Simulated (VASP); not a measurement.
A run of VASP 6.6.1:

File INCAR:

```
ALGO = Normal
EDIFF = 1E-7
EDIFFG = -0.001
ENCUT = 600
GGA = PE
IBRION = 2
ISIF = 3
ISMEAR = -1
LASPH = T
LCHARG = F
LREAL = F
LWAVE = F
NELM = 100
NSW = 80
PREC = Accurate
SIGMA = 0.15
```

The input KPOINTS:

```
k-points
0
Gamma
  14 14 14
```

POSCAR

```
TaRu
1.0
    3.1736664325      0.0000000000      0.0000000000
    0.0000000000      3.1736664325      0.0000000000
    0.0000000000      0.0000000000      3.1736664325
Ta Ru
1 1
Direct
    0.5000000000      0.5000000000      0.5000000000
    0.0000000000      0.0000000000      0.0000000000
```

Potentials or basis: VASP PAW PBE potentials, release 64 (Ta_pv, Ru_pv).

Run with:

```bash
$ cat potpaw_PBE.64/Ta_pv/POTCAR potpaw_PBE.64/Ru_pv/POTCAR > POTCAR
$ mpirun -np 1 vasp_std > vasp.out
```

Hardware: 1 thread of Intel(R) Xeon(R) Platinum 8559C (Emerald Rapids), with other jobs on the host.

How long does it take, and how much memory?

Run time: 72 s on 1 thread of Intel(R) Xeon(R) Platinum 8559C (Emerald Rapids) (shared host), peak memory 0.22 GiB. Counts: scf iterations 33, k points 120, ion steps 3.
